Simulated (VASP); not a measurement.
# In2Ni3S2: the relaxed cell at several levels, part 2 of 4

Aim: relax In2Ni3S2 at several levels and hold each cell against experiment. The start is a computed cell from the Materials Project.

VASP 6.6.1, plane waves and PAW; the level of theory is named at each step.

So far. Step 2 (Relaxation with LDA): It ends with a largest force of 0.004 eV/Å and a pressure of -0.04 GPa. The conventional cell has a = 5.270 and c = 13.247 Å.

## Step 3: Relaxation with PBEsol

This step: PBEsol, spin-polarised from a ferromagnetic start; plane waves and PAW (In_d, Ni, S) (VASP 6.6.1).

PBEsol restores the gradient expansion of exchange and is tuned for the cells of solids.

Contents of INCAR:

```
SYSTEM = In2Ni3S2
PREC = Accurate
ENCUT = 520
EDIFF = 1E-06
NELM = 100
ISMEAR = -1
SIGMA = 0.05
LREAL = .FALSE.
ALGO = Normal
GGA = PS
NBANDS = 47
ISPIN = 2
MAGMOM = 0 0 1 1 1 0 0
LASPH = .TRUE.
LMAXMIX = 4
LORBIT = 11
LWAVE = .FALSE.
LCHARG = .FALSE.
KPAR = 8
IBRION = 2
NSW = 60
ISIF = 3
EDIFFG = -0.01
```

Contents of POSCAR:

```
In2Ni3S2
1.0
    2.6888421947      1.5524037649      4.4940345138
   -2.6888421947      1.5524037649      4.4940345138
    0.0000000000     -3.1048075299      4.4940345138
In Ni S
2 3 2
Direct
    0.5000000000      0.5000000000      0.5000000000
    0.0000000000      0.0000000000      0.0000000000
    0.5000000000      0.0000000000      0.0000000000
    0.0000000000      0.5000000000      0.0000000000
    0.0000000000      0.0000000000      0.5000000000
    0.7230808100      0.7230808100      0.7230808100
    0.2769191900      0.2769191900      0.2769191900
```

Contents of KPOINTS:

```
Automatic mesh
0
Gamma
6 6 6
0 0 0
```

The projector-augmented-wave data sets are In_d, Ni and S (PBE family, release 64).

Run with:

```sh
$ mpirun -np 8 vasp_std
```

The program printed:

```text
[banner, memory and clock lines left out]
running    8 mpi-ranks, on    1 nodes
 distrk:  each k-point on    1 cores,    8 groups
 distr:  one band on    1 cores,    1 groups

 POSCAR found type information on POSCAR InNiS
 POSCAR found :  3 types and       7 ions
 [... a notice as in an earlier step ...]

 [... a notice as in an earlier step ...]

 LDA part: xc-table for (Slater+PW92), standard interpolation
 POSCAR, INCAR and KPOINTS ok, starting setup
 FFT: planning ... GRIDC
 FFT: planning ... GRID_SOFT
 FFT: planning ... GRID
 WAVECAR not read
 entering main loop
       N       E                     dE             d eps       ncg     rms          rms(c)
DAV:   1     0.647591676816E+03    0.64759E+03   -0.29596E+04  6039   0.191E+03
DAV:   2     0.535866486817E+02   -0.59401E+03   -0.56605E+03  6016   0.461E+02
DAV:   3    -0.341795734093E+02   -0.87766E+02   -0.84154E+02  6550   0.187E+02
DAV:   4    -0.396168740223E+02   -0.54373E+01   -0.53741E+01  7149   0.456E+01
DAV:   5    -0.398461821383E+02   -0.22931E+00   -0.22917E+00  8781   0.927E+00    0.237E+01
DAV:   6    -0.451520492891E+02   -0.53059E+01   -0.47487E+01  7518   0.922E+01    0.290E+01
DAV:   7    -0.364879343188E+02    0.86641E+01   -0.19268E+01  7667   0.717E+01    0.721E+00
DAV:   8    -0.365571879784E+02   -0.69254E-01   -0.30057E+00  8956   0.148E+01    0.396E+00
DAV:   9    -0.364636412541E+02    0.93547E-01   -0.64893E-01  7322   0.855E+00    0.148E+00
DAV:  10    -0.364658321834E+02   -0.21909E-02   -0.41914E-02  7287   0.148E+00    0.137E+00
DAV:  11    -0.364648658804E+02    0.96630E-03   -0.30092E-03  8970   0.350E-01    0.114E+00
DAV:  12    -0.364634047432E+02    0.14611E-02   -0.34546E-03  9712   0.662E-01    0.218E-01
DAV:  13    -0.364635195082E+02   -0.11477E-03   -0.12690E-03  6780   0.198E-01    0.216E-01
DAV:  14    -0.364635239483E+02   -0.44401E-05   -0.54294E-05  8203   0.486E-02    0.151E-01
DAV:  15    -0.364635125191E+02    0.11429E-04   -0.61792E-05  8367   0.592E-02    0.466E-02
DAV:  16    -0.364635130630E+02   -0.54383E-06   -0.22031E-05  8109   0.350E-02    0.364E-02
DAV:  17    -0.364635124327E+02    0.63027E-06   -0.20785E-06  4755   0.120E-02
   1 F= -.36463512E+02 E0= -.36447150E+02  d E =-.364635E+02  mag=     0.0005
 curvature:   0.00 expect dE= 0.000E+00 dE for cont linesearch  0.000E+00
 trial: gam= 0.00000 g(F)=  0.102E-03 g(S)=  0.542E-01 ort = 0.000E+00 (trialstep = 0.100E+01)
 search vector abs. value=  0.543E-01
 bond charge predicted
       N       E                     dE             d eps       ncg     rms          rms(c)
DAV:   1    -0.377014034855E+02   -0.12379E+01   -0.16362E+01  6890   0.488E+01    0.981E+00
DAV:   2    -0.389180350662E+02   -0.12166E+01   -0.13829E+01  6714   0.517E+01    0.128E+01
DAV:   3    -0.364936050916E+02    0.24244E+01   -0.62237E+00  6978   0.395E+01    0.163E+00
DAV:   4    -0.364915870028E+02    0.20181E-02   -0.56047E-01  7770   0.562E+00    0.157E+00
DAV:   5    -0.364764204253E+02    0.15167E-01   -0.75098E-02  7176   0.330E+00    0.633E-01
DAV:   6    -0.364753191055E+02    0.11013E-02   -0.89438E-03  7886   0.627E-01    0.376E-01
DAV:   7    -0.364747913330E+02    0.52777E-03   -0.16253E-03 10776   0.429E-01    0.169E-01
DAV:   8    -0.364748013562E+02   -0.10023E-04   -0.48544E-04  6911   0.202E-01    0.578E-02
DAV:   9    -0.364747791293E+02    0.22227E-04   -0.77987E-05  7198   0.704E-02    0.381E-02
DAV:  10    -0.364747790467E+02    0.82547E-07   -0.15432E-05  9811   0.382E-02    0.151E-02
DAV:  11    -0.364747784200E+02    0.62671E-06   -0.23507E-06  5416   0.132E-02
   2 F= -.36474778E+02 E0= -.36459450E+02  d E =-.112660E-01  mag=     0.0000
[...]
3 F= -.36480926E+02 E0= -.36465182E+02  d E =-.174140E-01  mag=     0.0000
[...]
4 F= -.36487136E+02 E0= -.36471441E+02  d E =-.620994E-02  mag=     0.0000
[...]
5 F= -.36487989E+02 E0= -.36472328E+02  d E =-.706243E-02  mag=     0.0000
[...]
6 F= -.36488005E+02 E0= -.36472349E+02  d E =-.707884E-02  mag=     0.0000
[...]
7 F= -.36488000E+02 E0= -.36472340E+02  d E =-.707393E-02  mag=     0.0000
[...]
8 F= -.36488065E+02 E0= -.36472415E+02  d E =-.641830E-04  mag=    -0.0000
 trial-energy change:   -0.000064  1 .order   -0.000067   -0.000090   -0.000044
 step:   2.0082(harm=  2.0082)  dis= 0.00106  next Energy=   -36.488089 (dE=-0.883E-04)
 bond charge predicted
       N       E                     dE             d eps       ncg     rms          rms(c)
DAV:   1    -0.364882792990E+02   -0.21458E-03   -0.78848E-03  6696   0.493E-01    0.929E-02
DAV:   2    -0.364881572867E+02    0.12201E-03   -0.54930E-04  8275   0.268E-01    0.519E-02
DAV:   3    -0.364881140208E+02    0.43266E-04   -0.13536E-04  8408   0.167E-01    0.467E-02
DAV:   4    -0.364880880242E+02    0.25997E-04   -0.11442E-04  7751   0.135E-01    0.144E-02
DAV:   5    -0.364880859182E+02    0.21061E-05   -0.14382E-05  6904   0.425E-02    0.635E-03
DAV:   6    -0.364880857135E+02    0.20469E-06   -0.12669E-06  4341   0.130E-02
   9 F= -.36488086E+02 E0= -.36472446E+02  d E =-.853858E-04  mag=     0.0000
 curvature:  -0.99 expect dE=-0.253E-04 dE for cont linesearch -0.589E-07
 trial: gam= 0.14780 g(F)=  0.282E-05 g(S)=  0.227E-04 ort = 0.227E-05 (trialstep = 0.122E+01)
 search vector abs. value=  0.280E-04
 reached required accuracy - stopping structural energy minimisation
```

The job ended after 3.4 min (8 MPI ranks of AMD EPYC 9R45, shared host; peak memory 3.9 GiB).

Parts of OUTCAR (step 3):

```text
The static configuration has the point symmetry D_3d.

 Found     32 irreducible k-points:

   NELECT =      68.0000    total number of electrons

 E-fermi :   8.7609

 spin component 1
 k-point     1 :       0.0000    0.0000    0.0000
  band No.  band energies     occupation
    ...
     32       7.4354      1.00000
     33       7.4354      1.00000
     34       8.0590      1.00000
     35       8.4417      0.99831
     36       8.4417      0.99831
     37       9.3141      0.00002
     38       9.3912      0.00000
     39      12.6593      0.00000
     40      12.6593      0.00000
     41      13.7676      0.00000
    ...

 k-point     2 :       0.1667    0.0000    0.0000
  band No.  band energies     occupation
    ...
     32       7.5243      1.00000
     33       7.7213      1.00000
     34       8.2750      0.99994
     35       8.7027      0.76183
     36       8.7314      0.64322
     37       9.6123      0.00000
     38      10.2688      0.00000
     39      12.6312      0.00000
     40      12.8583      0.00000
     41      13.0856      0.00000
    ...

 k-point     3 :       0.3333    0.0000    0.0000
  band No.  band energies     occupation
    ...
     30       7.2053      1.00000
     31       7.4158      1.00000
     32       7.4348      1.00000
     33       8.2582      0.99996
     34       8.4912      0.99548
     35       8.9589      0.01868
     36       9.7108      0.00000
     37      10.0411      0.00000
     38      11.9131      0.00000
     39      12.2993      0.00000
    ...

 k-point     4 :       0.5000    0.0000    0.0000
  band No.  band energies     occupation
    ...
     30       7.2586      1.00000
     31       7.3685      1.00000
     32       7.4856      1.00000
     33       8.5262      0.99093
     34       8.5645      0.98068
     35       9.6134      0.00000
     36       9.7071      0.00000
     37      10.6476      0.00000
     38      11.5903      0.00000
     39      11.8093      0.00000
    ...

  Total       -0.0331063     -0.0331063     -0.0331091      0.0000000      0.0000000      0.0000000
  in kB       -0.4846839     -0.4846839     -0.4847244      0.0000000      0.0000000      0.0000000
  external PRESSURE =      -0.4846974 kB  Pullay stress =       0.0000000 kB

  energy-cutoff  :      520.00
  volume of cell :      109.44
      direct lattice vectors                 reciprocal lattice vectors
     2.660455379  1.536014629  4.463340655     0.187937751  0.108505911  0.074682476
    -2.660455379  1.536014629  4.463340655    -0.187937751  0.108505911  0.074682476
     0.000000000 -3.072029259  4.463340655     0.000000000 -0.217011822  0.074682476

 POSITION                                       TOTAL-FORCE (eV/Angst)
 -----------------------------------------------------------------------------------
      0.00000     -0.00000      6.69501         0.000000     -0.000000     -0.000000
      0.00000      0.00000      0.00000        -0.000000     -0.000000      0.000000
      1.33023      0.76801      2.23167        -0.000000     -0.000000      0.000000
     -1.33023      0.76801      2.23167         0.000000     -0.000000     -0.000000
      0.00000     -1.53601      2.23167        -0.000000     -0.000000     -0.000000
      0.00000     -0.00000      9.65906        -0.000000      0.000000     -0.005402
      0.00000     -0.00000      3.73096         0.000000     -0.000000      0.005402
 -----------------------------------------------------------------------------------
    total drift:                               -0.000000      0.000000     -0.000000

  FREE ENERGIE OF THE ION-ELECTRON SYSTEM (eV)
  ---------------------------------------------------
  free  energy   TOTEN  =       -36.4880857135 eV

  energy  without entropy=      -36.4568072629  energy(sigma->0) =      -36.47244649

 total charge
# of ion       s       p       d       tot
------------------------------------------
    1        0.916   0.623   9.892  11.432
    2        0.889   0.589   9.889  11.368
    3        0.454   0.564   8.482   9.500
    4        0.454   0.564   8.482   9.500
    5        0.454   0.564   8.482   9.500
    6        1.337   2.328   0.000   3.665
    7        1.337   2.328   0.000   3.665
--------------------------------------------------
tot          5.842   7.561  45.226  58.629

 magnetization (x)
# of ion       s       p       d       tot
------------------------------------------
    1        0.000   0.000   0.000   0.000
    2       -0.000  -0.000  -0.000  -0.000
    3        0.000   0.000   0.000   0.000
    4        0.000   0.000   0.000   0.000
    5        0.000   0.000   0.000   0.000
    6        0.000  -0.000   0.000  -0.000
    7        0.000  -0.000   0.000  -0.000
--------------------------------------------------
tot          0.000   0.000   0.000   0.000

[... 8 parts as in an earlier step ...]

[... 5 further parts left out ...]
```

The PAW data sets were made with PBE, which is usual practice but a small mismatch for other functionals.

The steps of the relaxation:

```tsv
step	energy less that of the first step (eV)	largest force (eV/Å)	pressure (GPa)	volume (Å³)
1	0.0000	0.0326	-2.30	112.55
2	-0.0113	0.4778	1.42	108.84
3	-0.0174	0.3076	0.10	110.21
4	-0.0236	0.1145	0.05	109.68
5	-0.0245	0.0257	0.05	109.43
6	-0.0245	0.0143	0.07	109.40
7	-0.0245	0.0193	0.00	109.41
8	-0.0246	0.0123	-0.02	109.43
9	-0.0246	0.0054	-0.05	109.44
```

```tsv
conventional cell, symmetrised	before	after	change
a (Å)	5.378	5.321	-1.1 %
b (Å)	5.378	5.321	-1.1 %
c (Å)	13.482	13.390	-0.7 %
volume (Å³/atom)	16.08	15.63	-2.8 %
```

The atoms that moved most (Å, as changes of fractional coordinates times the final cell):

```tsv
atom	dx	dy	dz	length
S7	0.000	0.000	0.023	0.023
S6	0.000	0.000	-0.023	0.023
```

The relaxed structure:

```
In Ni S
1.0
     2.66046    1.53601    4.46334
    -2.66046    1.53601    4.46334
     0.00000   -3.07203    4.46334
In Ni S
2 3 2
Direct
  0.50000 0.50000 0.50000
  0.00000 0.00000 0.00000
  0.50000 0.00000 0.00000
  0.00000 0.50000 0.00000
  0.00000 0.00000 0.50000
  0.72136 0.72136 0.72136
  0.27864 0.27864 0.27864
```

Numbers from this step:

- free energy (TOTEN): -36.49 eV
- energy at zero smearing: -36.47 eV
- Fermi energy: 8.761 eV
- pressure: -0.04847 GPa
- SCF cycles over all ionic steps: 75

It ends at 15.63 Å³/atom, -2.8 % from the start, with -0.05 GPa left. The conventional cell has a = 5.321 and c = 13.390 Å.

## Step 4: Relaxation with r2SCAN

This step: r2SCAN, spin-polarised from a ferromagnetic start; plane waves and PAW (In_d, Ni, S) (VASP 6.6.1).

r2SCAN adds the kinetic-energy density, costs more than a GGA and is run with LASPH.

Changes to INCAR since step 3:

```diff
@@ -9,3 +9,4 @@
 ALGO = Normal
-GGA = PS
+METAGGA = R2SCAN
+LASPH = .TRUE.
 NBANDS = 47
@@ -13,3 +14,2 @@
 MAGMOM = 0 0 1 1 1 0 0
-LASPH = .TRUE.
 LMAXMIX = 4
```

POSCAR is that of step 3.

KPOINTS is that of step 3.

Run with:

```sh
$ mpirun -np 8 vasp_std
```

The program printed:

```text
[banner, memory and clock lines left out]
running    8 mpi-ranks, on    1 nodes
[...]
[... a notice as in an earlier step ...]

 [... a notice as in an earlier step ...]

 LDA part: xc-table for (None), standard interpolation
 POSCAR, INCAR and KPOINTS ok, starting setup
[...]
entering main loop
       N       E                     dE             d eps       ncg     rms          rms(c)
DAV:   1     0.590610369760E+03    0.59061E+03   -0.30458E+04  6032   0.197E+03
DAV:   2    -0.179787539886E+02   -0.60859E+03   -0.58006E+03  6016   0.473E+02
DAV:   3    -0.108985720359E+03   -0.91007E+02   -0.87327E+02  6535   0.193E+02
DAV:   4    -0.114569053555E+03   -0.55833E+01   -0.55205E+01  7132   0.468E+01
[...]
DAV:  30    -0.100469798981E+03   -0.17947E-05   -0.47962E-05  8058   0.685E-02    0.136E-03
DAV:  31    -0.100469800670E+03   -0.16895E-05   -0.74183E-06  5868   0.156E-02    0.416E-03
DAV:  32    -0.100469800230E+03    0.44071E-06   -0.22074E-06  3781   0.157E-02
   1 F= -.10046980E+03 E0= -.10045489E+03  d E =-.100470E+03  mag=     0.0243
[... from here on, the cycles between the ionic steps are left out ...]
   2 F= -.10046982E+03 E0= -.10045485E+03  d E =-.240380E-04  mag=     0.0197
   3 F= -.10046984E+03 E0= -.10045488E+03  d E =-.401486E-04  mag=     0.0174
   4 F= -.10046984E+03 E0= -.10045489E+03  d E =-.381125E-04  mag=     0.0151
[...]
reached required accuracy - stopping structural energy minimisation
```

Run time: 7.2 min. Hardware: 8 MPI ranks; peak memory 4.2 GiB; 57 min of CPU time.

From OUTCAR (step 4):

```text
  Total       -0.0095498     -0.0095498      0.0221928      0.0000000     -0.0000000      0.0000000
  in kB       -0.1358468     -0.1358468      0.3156963      0.0000000     -0.0000000      0.0000000
  external PRESSURE =       0.0146676 kB  Pullay stress =       0.0000000 kB

 POSITION                                       TOTAL-FORCE (eV/Angst)
 -----------------------------------------------------------------------------------
      0.00000     -0.00000      6.74348        -0.000000     -0.000000     -0.000000
      0.00000      0.00000      0.00000         0.000000     -0.000000      0.000000
      1.34464      0.77633      2.24783         0.000000     -0.000000     -0.000000
     -1.34464      0.77633      2.24783         0.000000     -0.000000     -0.000000
     -0.00000     -1.55265      2.24783        -0.000000     -0.000000      0.000000
      0.00000     -0.00000      9.75211         0.000000     -0.000000      0.008939
      0.00000     -0.00000      3.73485         0.000000      0.000000     -0.008939
 -----------------------------------------------------------------------------------
    total drift:                               -0.000000      0.000000     -0.000000

  FREE ENERGIE OF THE ION-ELECTRON SYSTEM (eV)
  ---------------------------------------------------
  free  energy   TOTEN  =      -100.4698383422 eV

  energy  without entropy=     -100.4399440604  energy(sigma->0) =     -100.45489120

 magnetization (x)
# of ion       s       p       d       tot
------------------------------------------
    1        0.001  -0.000  -0.000   0.000
    2        0.000  -0.000  -0.000   0.000
    3        0.000  -0.000   0.004   0.004
    4        0.000  -0.000   0.004   0.004
    5        0.000  -0.000   0.004   0.004
    6        0.000   0.001   0.000   0.001
    7        0.000   0.001   0.000   0.001
--------------------------------------------------
tot          0.001   0.000   0.013   0.015

[... 2 parts as in an earlier step ...]

[... 2 further parts left out ...]
[key lines of the parts left out:]
E-fermi :   8.4850
```

Little changed from the start: no atom moved by 0.005 Å and no cell edge by 0.1 %.

It ends at 16.09 Å³/atom, +0.1 % from the start, with 0.00 GPa left. The conventional cell has a = 5.379 and c = 13.487 Å.

[end of part 2 of 4]

[Lines on the potential files, build, host, timing and source positions are cut from VASP's logs without a mark.]

[Logs are printed without paths, hosts, clocks, repeated set-up lines and the standing remarks that a program may print on its own settings, such as how far it seeks lower states.]

[Hosts, paths, dates, database ids (printed as entryN), source tags and the programs' standing remarks are cut or masked in the printed files.]

[A measured line is paired with the nearest computed mode of its activity, which favours agreement.]

[In band tables of VASP the shares of atoms and orbitals are scaled to a sum of 1 inside the atoms' spheres.]
